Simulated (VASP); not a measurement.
Wanted: the native input for a VASP 6.6.1 run.

```
Task                   : single point
Functional             : PBEsol
Dispersion             : D3(BJ)
Potentials or basis    : VASP PAW PBE potentials, release 64 (Hf_pv, B)
Cutoff                 : 520 eV
k mesh                 : 10 × 10 × 10
Occupations            : fermi-dirac, width 0.1 eV
Spin                   : collinear spin, typed start
Starting moments       : [0.5, 0.0] μB
Dipole correction      : no
Further INCAR settings : ALGO = Normal; EDIFF = 1e-07; NBANDS = 18
```

The structure of HfB lies in POSCAR:

```
HfB
1.0
    0.0000000000      2.3100000000      2.3100000000
    2.3100000000      0.0000000000      2.3100000000
    2.3100000000      2.3100000000      0.0000000000
Hf B
1 1
Direct
    0.5000000000      0.5000000000      0.5000000000
    0.0000000000      0.0000000000      0.0000000000
```

These files were run (other wordings do the same):

INCAR

```
PREC     = Accurate       # precision mode
ENCUT    = 520            # plane-wave cutoff, eV
EDIFF    = 1E-7           # SCF threshold, eV
ISMEAR   = -1             # smearing method
SIGMA    = 0.1            # smearing width, eV
LREAL    = F              # projectors in reciprocal space
LASPH    = T              # aspherical terms in the spheres
NELM     = 150            # most SCF steps
ALGO     = Normal         # electronic algorithm
ISIF     = 2              # what is computed and relaxed
LWAVE    = F              # write WAVECAR
LCHARG   = F              # write CHGCAR
ISPIN    = 2              # spin polarisation
MAGMOM   = 0.5 0          # initial moments
LORBIT   = 11             # projections on sites
LMAXMIX  = 4              # l up to which the mixer works
GGA      = PS             # functional
IVDW     = 12             # dispersion correction
NBANDS   = 18             # bands
```

KPOINTS

```
Automatic mesh
0
Gamma
  10 10 10
```

Potentials or basis: VASP PAW PBE potentials, release 64 (Hf_pv, B).

The run is started by

```bash
$ cat potpaw_PBE.64/Hf_pv/POTCAR potpaw_PBE.64/B/POTCAR > POTCAR
$ mpirun -np 1 vasp_std > vasp.out
```

It gave:

- Pressure: 19.2 GPa
- Band gap on the k mesh: none (metal or under the smearing width)
- Net moment: 0.00 μB per cell
- Valence electrons inside the program's atomic spheres: Hf 8.92; B 1.93
- Dispersion energy per atom: -0.408 eV

Caveat: three body term missing; so large a pressure means that the cell lies far from this level's equilibrium, or that cutoff or potentials fall short; the potentials were made for another functional, which shifts forces and pressure; pairwise dispersion overbinds metals, which lowers pressure and volume.

Wall time 33 s on 1 thread of AMD EPYC 7R13 Processor (Zen 3), with other jobs on the host, peak memory 0.15 GiB.
